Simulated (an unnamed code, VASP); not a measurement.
# Sc36H (interstitial H in hcp Sc, hop from a tetrahedral to the next octahedral site): VASP beside the unnamed code

Aim: how closely do two programs agree when they are given the same cell, functional and k mesh? The unnamed-code run is a path of several images between two structures; VASP solves one of them, and the two are compared there.

Program: the unnamed code. Level of theory: plane waves, with VASP 6.6.1 beside it; PBEsol. Results are calculated unless marked as measured.

## (1) Set-up

The cell holds 37 atoms: 36 Sc and 1 H. Cell: a = 9.837 Å, b = 9.837 Å, c = 10.144 Å, α = 90.0°, β = 90.0°, γ = 120.0°. It derives from Sc (Sc (P6_3/mmc)). Nearest the centre at fractional (0.444, 0.556, 0.438): H37 at 0.12 Å, Sc19 at 1.91 Å, Sc6 at 2.00 Å, Sc22 at 2.00 Å, Sc18 at 2.00 Å, Sc17 at 3.27 Å, Sc23 at 3.80 Å, Sc7 at 3.80 Å.

## (2) the unnamed code: path of images, PBEsol

The unnamed code runs on its default PAW (the set named soft_2) files.

A single point takes one fixed geometry, so differences don't come from the geometry; what else differs is listed under the comparison.

File input.yaml:

```yaml
crystal:
  lattice:
    - [9.83708148, 0.0, 0.0]
    - [-4.91854074, 8.51916246, 0.0]
    - [0.0, 0.0, 10.14422685]
  atoms:
    - { symbol: Sc, position: [0.111398978, 0.222573026, 0.126171609] }
    - { symbol: Sc, position: [0.221506926, 0.109680519, 0.375494805] }
    - { symbol: Sc, position: [0.11062195, 0.221661617, 0.625244083] }
    - { symbol: Sc, position: [0.222516108, 0.111698882, 0.876061137] }
    - { symbol: Sc, position: [0.111398978, 0.555492618, 0.126171609] }
    - { symbol: Sc, position: [0.221566022, 0.444116344, 0.375851322] }
    - { symbol: Sc, position: [0.11062195, 0.555627, 0.625244083] }
    - { symbol: Sc, position: [0.220544165, 0.443605416, 0.874304127] }
    - { symbol: Sc, position: [0.111111111, 0.888888889, 0.124804431] }
    - { symbol: Sc, position: [0.221506926, 0.778493074, 0.375494805] }
    - { symbol: Sc, position: [0.111111111, 0.888888889, 0.626407043] }
    - { symbol: Sc, position: [0.222516108, 0.777483892, 0.876061137] }
    - { symbol: Sc, position: [0.444507382, 0.222573026, 0.126171609] }
    - { symbol: Sc, position: [0.55526995, 0.110968308, 0.375531495] }
    - { symbol: Sc, position: [0.444373, 0.221661617, 0.625244083] }
    - { symbol: Sc, position: [0.555341248, 0.111003957, 0.875949561] }
    - { symbol: Sc, position: [0.444444444, 0.555555556, 0.114953104] }
    - { symbol: Sc, position: [0.555883656, 0.444116344, 0.375851322] }
    - { symbol: Sc, position: [0.444444444, 0.555555556, 0.625702236] }
    - { symbol: Sc, position: [0.556394584, 0.443605416, 0.874304127] }
    - { symbol: Sc, position: [0.444507382, 0.888601022, 0.126171609] }
    - { symbol: Sc, position: [0.555883656, 0.778433978, 0.375851322] }
    - { symbol: Sc, position: [0.444373, 0.88937805, 0.625244083] }
    - { symbol: Sc, position: [0.556394584, 0.779455835, 0.874304127] }
    - { symbol: Sc, position: [0.777777778, 0.222222222, 0.126409242] }
    - { symbol: Sc, position: [0.889031692, 0.110968308, 0.375531495] }
    - { symbol: Sc, position: [0.777777778, 0.222222222, 0.625422499] }
    - { symbol: Sc, position: [0.888996043, 0.111003957, 0.875949561] }
    - { symbol: Sc, position: [0.777426974, 0.555492618, 0.126171609] }
    - { symbol: Sc, position: [0.889031692, 0.44473005, 0.375531495] }
    - { symbol: Sc, position: [0.778338383, 0.555627, 0.625244083] }
    - { symbol: Sc, position: [0.888996043, 0.444658752, 0.875949561] }
    - { symbol: Sc, position: [0.777426974, 0.888601022, 0.126171609] }
    - { symbol: Sc, position: [0.890319481, 0.778493074, 0.375494805] }
    - { symbol: Sc, position: [0.778338383, 0.88937805, 0.625244083] }
    - { symbol: Sc, position: [0.888301118, 0.777483892, 0.876061137] }
    - { symbol: H, position: [0.444444444, 0.555555556, 0.425729954] }
basis:
  ecutwfc: 420
  xc_grid: 2
hamiltonian:
  xc: pbesol
kpoints:
  mp_grid: { grid: [3, 3, 3] }
scf:
  occupations: { method: methfessel_paxton, width: 0.1 }
  max_iter: 120
output:
  forces: true
neb:
  images: 3
  f_tol: 0.04
  climbing: true
  initial_path: idpp
  max_iterations: 45
  order_check: false
  final_atoms:
    - { symbol: Sc, position: [0.111042474, 0.222138777, 0.126568932] }
    - { symbol: Sc, position: [0.22238015, 0.111353275, 0.376324506] }
    - { symbol: Sc, position: [0.11141059, 0.222322835, 0.625056527] }
    - { symbol: Sc, position: [0.222196092, 0.110985159, 0.874812101] }
    - { symbol: Sc, position: [0.111141299, 0.555500806, 0.125210976] }
    - { symbol: Sc, position: [0.22238015, 0.444261955, 0.376324506] }
    - { symbol: Sc, position: [0.111194267, 0.555447837, 0.625013239] }
    - { symbol: Sc, position: [0.222196092, 0.444446013, 0.874812101] }
    - { symbol: Sc, position: [0.111141299, 0.888875573, 0.125210976] }
    - { symbol: Sc, position: [0.222062564, 0.777648822, 0.375051036] }
    - { symbol: Sc, position: [0.111194267, 0.88898151, 0.625013239] }
    - { symbol: Sc, position: [0.222448914, 0.777841997, 0.875665041] }
    - { symbol: Sc, position: [0.444503328, 0.222138777, 0.126568932] }
    - { symbol: Sc, position: [0.555505152, 0.111136952, 0.376367794] }
    - { symbol: Sc, position: [0.44431927, 0.222322835, 0.625056527] }
    - { symbol: Sc, position: [0.555558121, 0.111083984, 0.876170057] }
    - { symbol: Sc, position: [0.444503328, 0.555599631, 0.126568932] }
    - { symbol: Sc, position: [0.55528883, 0.444261955, 0.376324506] }
    - { symbol: Sc, position: [0.44431927, 0.555231514, 0.625056527] }
    - { symbol: Sc, position: [0.555656946, 0.444446013, 0.874812101] }
    - { symbol: Sc, position: [0.444250506, 0.888742793, 0.125715992] }
    - { symbol: Sc, position: [0.555505152, 0.77760328, 0.376367794] }
    - { symbol: Sc, position: [0.444636856, 0.888935968, 0.626329997] }
    - { symbol: Sc, position: [0.555558121, 0.777709216, 0.876170057] }
    - { symbol: Sc, position: [0.777899312, 0.222391599, 0.125715992] }
    - { symbol: Sc, position: [0.889038825, 0.111136952, 0.376367794] }
    - { symbol: Sc, position: [0.777706137, 0.222005249, 0.626329997] }
    - { symbol: Sc, position: [0.888932888, 0.111083984, 0.876170057] }
    - { symbol: Sc, position: [0.777766531, 0.555500806, 0.125210976] }
    - { symbol: Sc, position: [0.888993283, 0.444579541, 0.375051036] }
    - { symbol: Sc, position: [0.777660595, 0.555447837, 0.625013239] }
    - { symbol: Sc, position: [0.888800108, 0.444193191, 0.875665041] }
    - { symbol: Sc, position: [0.777899312, 0.888742793, 0.125715992] }
    - { symbol: Sc, position: [0.888993283, 0.777648822, 0.375051036] }
    - { symbol: Sc, position: [0.777706137, 0.888935968, 0.626329997] }
    - { symbol: Sc, position: [0.888800108, 0.777841997, 0.875665041] }
    - { symbol: H, position: [0.33334971, 0.333292395, 0.500690516] }
```

Command:

```bash
$ dft run input.yaml --threads 4 --pin off --max-ram 14131MiB --backend cpu --events-out ev --progress --plain --runs-dir out
```

Numbers of over 12 decimals in the logs are rounded to 6 here.

Output:

```text
Warning: neb: disabling space-group detection — the band's intermediate images generally break the endpoint symmetry, so no spatial operation reduces the k-mesh or symmetrises the density, except that a semilocal band can use its path's symmetry ahead of convergence; time reversal is kept, so that k and −k are solved as one point where they differ and the mesh holds both, and exact exchange and, on two spinor compone [...]
Engine: dft, aarch64-unknown-linux-gnu
Pseudopotentials: kind: paw
Pseudopotential: Sc, paw, valence charge 11, recommended cutoff 420 eV (normal), Sc.paw
Pseudopotential: H, paw, valence charge 1, recommended cutoff 420 eV (normal), H.paw
Functional definition: PBEsol
  exchange = pbesol_x
  correlation = pbesol_c
parallel-image band execution: 2 concurrent image workers
NEB image 0
Crystal: 37 atoms, lattice volume = 850.124 Å³
Basis set: ecut = 420 eV, 16677 PW (Γ), exchange–correlation on 144×144×144 points (8 copies of the dense FFT grid, shifted against one another)
Bands: 239, of which v1, the nominal top of the filled ones, is band 199 counted from 1 (198 counted from 0)
Symmetry: 1 space group operations
k-points: 14 of 27 (time reversal used)
Non-local potential: Sc, projectors of the file, l = 0: 3, l = 1: 2, l = 2: 3, l = 3: 1
Non-local potential: H, projectors of the file, l = 0: 2, l = 1: 1
PAW form: soft (Blöchl's): semilocal exchange-correlation on the pseudo side does not see the compensation charge
PAW frozen core: Sc, regenerated for the run's functional, and the local potential with it (the file was generated under x = pbe(κ = 0.804, μ = 0.219515), c = pbe(β = 0.066725))
PAW one-centre angular grid: Sc, 590 points (default); XC on 64 Gauss nodes
PAW one-centre angular grid: H, 110 points (default); XC on 64 Gauss nodes
Initial density: superposition of atomic densities (neutral atoms: chi_scale 0, normalization atom), corrected by the library's trained network
Initial wavefunctions: pseudopotential atomic-orbital guess
Functional: x = pbesol(κ = 0.804, μ = 0.123457), c = pbesol(β = 0.046)
SCF iter   1: F=—  HF=-76026.093398 eV  |F-HF|=—  |Δ(HF+E_count)|=         —  Δρ=5.60e-3  dr2=8.59e-1  ethr=1.77e-3  ⟨swp⟩=8.6  Hψ=14827  notcnv=0
preconditioner: auto → Kerker (q_TF=auto, 2.403 Å⁻¹)  [metal: Δε(μ)=0.001 eV  Ē_g=2.215 eV  σ=0.100 eV  W_gap=0.01  n_scr=210 (ndim 8)  ℏωp=13.3 eV  f_vac=0.000  D(μ)=61.32/eV (n_scr^D=670)]
SCF iter   2: F=—  HF=-76026.018155 eV  |F-HF|=—  |Δ(HF+E_count)|=   7.52e-2  S|Δr|=    0.00e0  Δρ=2.38e-3  dr2=1.19e-1  ethr=2.16e-4  ⟨swp⟩=2.5  Hψ=4517  notcnv=0  defer=41
SCF iter   3: F=—  HF=-76026.003449 eV  |F-HF|=—  |Δ(HF+E_count)|=   1.47e-2  S|Δr|=    0.00e0  Δρ=6.37e-4  dr2=4.86e-3  ethr=2.99e-5  ⟨swp⟩=2.4  Hψ=3881  notcnv=0  defer=41
SCF iter   4: F=—  HF=-76026.002819 eV  |F-HF|=—  |Δ(HF+E_count)|=   6.30e-4  S|Δr|=    0.00e0  Δρ=1.26e-4  dr2=2.12e-4  ethr=1.22e-6  ⟨swp⟩=2.6  Hψ=3992  notcnv=0  defer=41
SCF iter   5: F=—  HF=-76026.002791 eV  |F-HF|=—  |Δ(HF+E_count)|=   2.79e-5  S|Δr|=    0.00e0  Δρ=4.29e-5  dr2=2.92e-5  ethr=5.34e-8  ⟨swp⟩=2.9  Hψ=4270  notcnv=0  defer=69
SCF iter   6: F=—  HF=-76026.002212 eV  |F-HF|=—  |Δ(HF+E_count)|=   5.79e-4  S|Δr|=    0.00e0  Δρ=1.05e-5  dr2=1.40e-6  ethr=7.35e-9  ⟨swp⟩=2.2  Hψ=4152  notcnv=0  defer=247
SCF iter   7: F=—  HF=-76026.002212 eV  |F-HF|=—  |Δ(HF+E_count)|=   3.66e-8  S|Δr|=    0.00e0  Δρ=2.97e-6  dr2=1.51e-7  ethr=2.52e-11  ⟨swp⟩=5.3  Hψ=10459  notcnv=0
SCF iter   8: F=-76026.002212 eV  HF=-76026.002212 eV  |F-HF|=8.13e-9  |Δ(HF+E_count)|=   1.19e-8  S|Δr|=    0.00e0  Δρ=7.62e-7  dr2=1.14e-8  ethr=2.52e-11  ⟨swp⟩=4.1  Hψ=8815  notcnv=0
SCF 1 converged in 8 iterations: F = -76026.002212 eV  dr2 = 1.14e-8
  greatest PAW one-centre occupation: 0.998 electrons in one spin orbital (limit 2), on the Sc atom at site 1 (counted from 0), in its partial waves of l = 0
NSCF: frozen V_eff on 14 k-points
NEB image 4
SCF iter   1: F=—  HF=-76025.948686 eV  |F-HF|=—  |Δ(HF+E_count)|=         —  Δρ=5.24e-3  dr2=6.56e-1  ethr=1.77e-3  ⟨swp⟩=9.7  Hψ=16171  notcnv=0
preconditioner: auto → Kerker (q_TF=auto, 2.403 Å⁻¹)  [metal: Δε(μ)=0.010 eV  Ē_g=2.207 eV  σ=0.100 eV  W_gap=0.09  n_scr=210 (ndim 8)  ℏωp=13.3 eV  f_vac=0.000  D(μ)=64.24/eV (n_scr^D=724)]
SCF iter   2: F=—  HF=-76025.881744 eV  |F-HF|=—  |Δ(HF+E_count)|=   6.69e-2  S|Δr|=    0.00e0  Δρ=2.27e-3  dr2=9.88e-2  ethr=1.65e-4  ⟨swp⟩=1.8  Hψ=4005  notcnv=0  defer=23
[...]
k-point 2: bands = [... 195 lower, 9.7666, 9.7977, 9.8039, 9.8085, 9.8088, 9.8177, 9.8220, 9.8269, ... 36 higher]
  k-point 13: bands = [... 195 lower, 9.5290, 9.5517, 9.5801, 9.6032, 9.6263, 9.6378, 9.6648, 9.6782, ... 36 higher]
this run last wrote the band of iteration 5 to <dir>
--- NEB band (5 images, 5 band iterations, 116 SCF iterations) ---
  forward barrier  = 0.526086 eV
  backward barrier = 0.389573 eV
  lagrangian_above_aufbau_ev (what the smearing adds, to first order; not taken off the barriers): saddle image -0.005512 eV, end points -0.009773 and -0.001693 eV
  climbing image's point = of an order that was not read
  energies are F+E_penalty+E_count in eV, relative to image 0
  image     s (Å)  Δ vs image 0  max|band force component| (eV/Å)
      0    0.0000      0.000000                                 —
      1    0.5253      0.278754                          9.594e-3
  *   2    1.0506      0.526086                          1.777e-2
      3    1.5583      0.335125                          7.951e-3
      4    2.0660      0.136513                                 —
  climbing-image geometry (image 2):
  cell:  # Å, volume = 850.1237 Å³
    - [9.83708148, 0.0, 0.0]
    - [-4.91854074, 8.51916246, 0.0]
    - [0.0, 0.0, 10.14422685]
  atoms:
    - { symbol: Sc, position: [0.110920, 0.222107, 0.125215] }
    - { symbol: Sc, position: [0.220274, 0.107195, 0.373742] }
    - { symbol: Sc, position: [0.108378, 0.221022, 0.626256] }
    - { symbol: Sc, position: [0.222654, 0.111918, 0.874614] }
    - { symbol: Sc, position: [0.110913, 0.556184, 0.124057] }
    - { symbol: Sc, position: [0.218491, 0.445033, 0.373790] }
    - { symbol: Sc, position: [0.110646, 0.556309, 0.625761] }
    - { symbol: Sc, position: [0.220433, 0.443817, 0.874844] }
    - { symbol: Sc, position: [0.111355, 0.889349, 0.124522] }
    - { symbol: Sc, position: [0.221457, 0.777199, 0.374927] }
    - { symbol: Sc, position: [0.111713, 0.890040, 0.624629] }
    - { symbol: Sc, position: [0.222618, 0.777969, 0.875695] }
    - { symbol: Sc, position: [0.444567, 0.222078, 0.125228] }
    - { symbol: Sc, position: [0.554692, 0.110279, 0.376046] }
    - { symbol: Sc, position: [0.446021, 0.221077, 0.626206] }
    - { symbol: Sc, position: [0.555600, 0.110645, 0.876314] }
    - { symbol: Sc, position: [0.444593, 0.555822, 0.119169] }
    - { symbol: Sc, position: [0.559951, 0.445000, 0.373703] }
    - { symbol: Sc, position: [0.446796, 0.560237, 0.630215] }
    - { symbol: Sc, position: [0.556743, 0.443803, 0.874858] }
    - { symbol: Sc, position: [0.444716, 0.888362, 0.127255] }
    - { symbol: Sc, position: [0.553735, 0.774096, 0.376517] }
    - { symbol: Sc, position: [0.444621, 0.889258, 0.625345] }
    - { symbol: Sc, position: [0.556473, 0.779562, 0.877390] }
[...]
- { symbol: Sc, position: [0.778669, 0.556190, 0.124022] }
    - { symbol: Sc, position: [0.888976, 0.444572, 0.375641] }
    - { symbol: Sc, position: [0.778971, 0.556278, 0.625761] }
    - { symbol: Sc, position: [0.888878, 0.444363, 0.874977] }
    - { symbol: Sc, position: [0.777029, 0.888347, 0.127274] }
    - { symbol: Sc, position: [0.889102, 0.777179, 0.374942] }
    - { symbol: Sc, position: [0.778004, 0.889266, 0.625326] }
    - { symbol: Sc, position: [0.888710, 0.777975, 0.875668] }
    - { symbol: H, position: [0.389218, 0.445221, 0.466859] }
```

Elapsed: 71 min, on 4 threads of Arm Neoverse N1, shared host; peak memory 9.2 GiB.

The column dr2 measures how far the density is from self-consistency, as an energy; F and HF (Harris–Foulkes) agree once it is small.

## (3) VASP: single point, PBEsol

The same cell, functional, mesh and smearing now go to VASP, with its own data sets.

Lines of VASP's logs that name or quote its potential files are left out.

File INCAR:

```
SYSTEM = Sc36H
PREC = Accurate
ENCUT = 400
EDIFF = 1E-06
NELM = 120
ISMEAR = 1
SIGMA = 0.1
LREAL = Auto
ALGO = Normal
GGA = PS
NBANDS = 232
LASPH = .TRUE.
LORBIT = 11
LWAVE = .FALSE.
LCHARG = .FALSE.
ISIF = 2
GGA_COMPAT = .FALSE.
KPAR = 4
```

File POSCAR:

```
Sc36H
1.0
    9.8370814830      0.0000000000      0.0000000000
   -4.9185407415      8.5191624634      0.0000000000
    0.0000000000      0.0000000000     10.1442268467
Sc H
36 1
Direct
    0.1113989583      0.2225730532      0.1261715673
    0.2215069594      0.1096805002      0.3754947575
    0.1106218859      0.2216615786      0.6252441015
    0.2225161548      0.1116988911      0.8760611463
    0.1113990116      0.5554926344      0.1261715673
    0.2215660376      0.4441163103      0.3758513150
    0.1106219586      0.5556270373      0.6252441015
    0.2205442276      0.4436054620      0.8743040878
    0.1111111359      0.8888889058      0.1248043857
    0.2215069500      0.7784930770      0.3754947575
    0.1111111359      0.8888889058      0.6264070289
    0.2225161436      0.7774839403      0.8760611463
    0.4445074118      0.2225730532      0.1261715673
    0.5552699881      0.1109683028      0.3755315272
    0.4443730097      0.2216615786      0.6252441015
    0.5553413014      0.1110039871      0.8759495558
    0.4444444850      0.5555555514      0.1149530681
    0.5558835896      0.4441163103      0.3758513150
    0.4444444850      0.5555555514      0.6257021946
    0.5563946529      0.4436054620      0.8743040878
    0.4445073536      0.8886009666      0.1261715673
    0.5558837262      0.7784340337      0.3758513150
    0.4443729701      0.8893780383      0.6252441015
    0.5563946332      0.7794558477      0.8743040878
    0.7777777325      0.2222221971      0.1264092394
    0.8890316842      0.1109683028      0.3755315272
    0.7777777325      0.2222221971      0.6254225281
    0.8889960552      0.1110039871      0.8759495558
    0.7774269398      0.5554926344      0.1261715673
    0.8890316854      0.4447301030      0.3755315272
    0.7783383957      0.5556270373      0.6252441015
    0.8889960012      0.4446587345      0.8759495558
    0.7774269300      0.8886009666      0.1261715673
    0.8903194440      0.7784930770      0.3754947575
    0.7783383852      0.8893780383      0.6252441015
    0.8883011136      0.7774839403      0.8760611463
    0.4444444850      0.5555555514      0.4257299314
```

File KPOINTS:

```
Automatic mesh
0
Gamma
3 3 3
0 0 0
```

The projector-augmented-wave data sets are Sc_sv and H (PBE family, release 64).

Command:

```bash
$ mpirun -np 4 vasp_std
```

Output:

```text
[banner, memory and clock lines left out]
running    4 mpi-ranks, on    1 nodes
[...]
|                                                                             |
|               ----> ADVICE to this user running VASP <----                  |
|                                                                             |
|     You enforced a specific xc type in the INCAR file but a different       |
|     [... a line on the potential file left out ...]
|     I HOPE YOU KNOW WHAT YOU ARE DOING!                                     |
|                                                                             |

 LDA part: xc-table for (Slater+PW92), standard interpolation
 POSCAR, INCAR and KPOINTS ok, starting setup
[...]
entering main loop
       N       E                     dE             d eps       ncg     rms          rms(c)
DAV:   1     0.885576095440E+04    0.88558E+04   -0.14995E+05  3376   0.151E+03
DAV:   2     0.449236627398E+03   -0.84065E+04   -0.83305E+04  4480   0.853E+02
DAV:   3    -0.215644973034E+03   -0.66488E+03   -0.63913E+03  5416   0.325E+02
DAV:   4    -0.265670581544E+03   -0.50026E+02   -0.46675E+02  5352   0.618E+01
[...]
DAV:  18    -0.242140461674E+03    0.11170E-05   -0.28199E-05  4352   0.262E-02    0.771E-03
DAV:  19    -0.242140459246E+03    0.24282E-05   -0.71382E-06  3296   0.145E-02    0.332E-03
DAV:  20    -0.242140458290E+03    0.95631E-06   -0.12122E-06  2112   0.880E-03
   1 F= -.24214046E+03 E0= -.24214445E+03  d E =0.119616E-01
```

From OUTCAR (step 3):

```text
  Total        0.4022638      0.4022638      1.2739471      0.0000000      0.0000000      0.0000000
  in kB        0.7581225      0.7581225      2.4009319      0.0000000      0.0000000      0.0000000
  external PRESSURE =       1.3057256 kB  Pullay stress =       0.0000000 kB

 POSITION                                       TOTAL-FORCE (eV/Angst)
 -----------------------------------------------------------------------------------
      0.00111      1.89614      1.27991         0.000023     -0.000291      0.000343
      1.63951      0.93439      3.80910         0.000000      0.001790      0.000250
     -0.00205      1.88837      6.34262         0.001299      0.001168     -0.000471
      1.63951      0.95158      8.88696         0.000000     -0.000494      0.000438
     -1.63637      4.73233      1.27991        -0.000240      0.000166      0.000343
     -0.00484      3.78350      3.81272        -0.019771     -0.011415     -0.007692
     -1.64468      4.73348      6.34262         0.001661      0.000541     -0.000471
     -0.01238      3.77915      8.86914        -0.000923     -0.000533      0.000203
     -3.27903      7.57259      1.26604         0.000000      0.000000     -0.002197
     -1.65007      6.63211      3.80910         0.001550     -0.000895      0.000250
     -3.27903      7.57259      6.35441         0.000000      0.000000      0.001651
     -1.63518      6.62351      8.88696        -0.000428      0.000247      0.000438
      3.27792      1.89614      1.27991        -0.000023     -0.000291      0.000343
      4.91643      0.94536      3.80948        -0.000291     -0.000168     -0.000544
[...]
-----------------------------------------------------------------------------------
    total drift:                                0.014415     -0.007343      0.000514

  FREE ENERGIE OF THE ION-ELECTRON SYSTEM (eV)
  ---------------------------------------------------
  free  energy   TOTEN  =      -242.1404582896 eV

  energy  without entropy=     -242.1524199232  energy(sigma->0) =     -242.14444550

[... 2 further parts left out ...]
[key lines of the parts left out:]
E-fermi :   3.8318
```

The run ends at a pressure of 0.13 GPa, with forces up to 0.031 eV/Å.

## (4) Differences

Known differences besides the potentials themselves: the cutoff is 420 eV in the unnamed code and 400 eV in VASP (PREC = Accurate, projectors in real space); the unnamed code makes its cores anew for this functional, VASP keeps those of its PBE data sets. Total energies have different zeros and are not compared.

The largest component of a force difference here is 14 meV/Å.

## (5) Summary of results

| Item | Value |
| --- | --- |
| r.m.s. force difference (single point, PBEsol) | 2.6 meV/Å |

**Reading.** The r.m.s. force difference is 2.6 meV/Å (single point, PBEsol), within the 12 meV/Å picked in this series as the mark of a large difference. How closely two codes agree says nothing of how well the functional describes the real material.

[Lines on the potential files, build, host, timing and source positions are cut from VASP's logs without a mark.]

[Logs are printed without paths, hosts, clocks, repeated set-up lines and the standing remarks that a program may print on its own settings, such as how far it seeks lower states.]

[Hosts, paths, dates, database ids (printed as entryN), source tags and the programs' standing remarks are cut or masked in the printed files.]

[VASP runs that did not converge can be left out without a line of their own.]
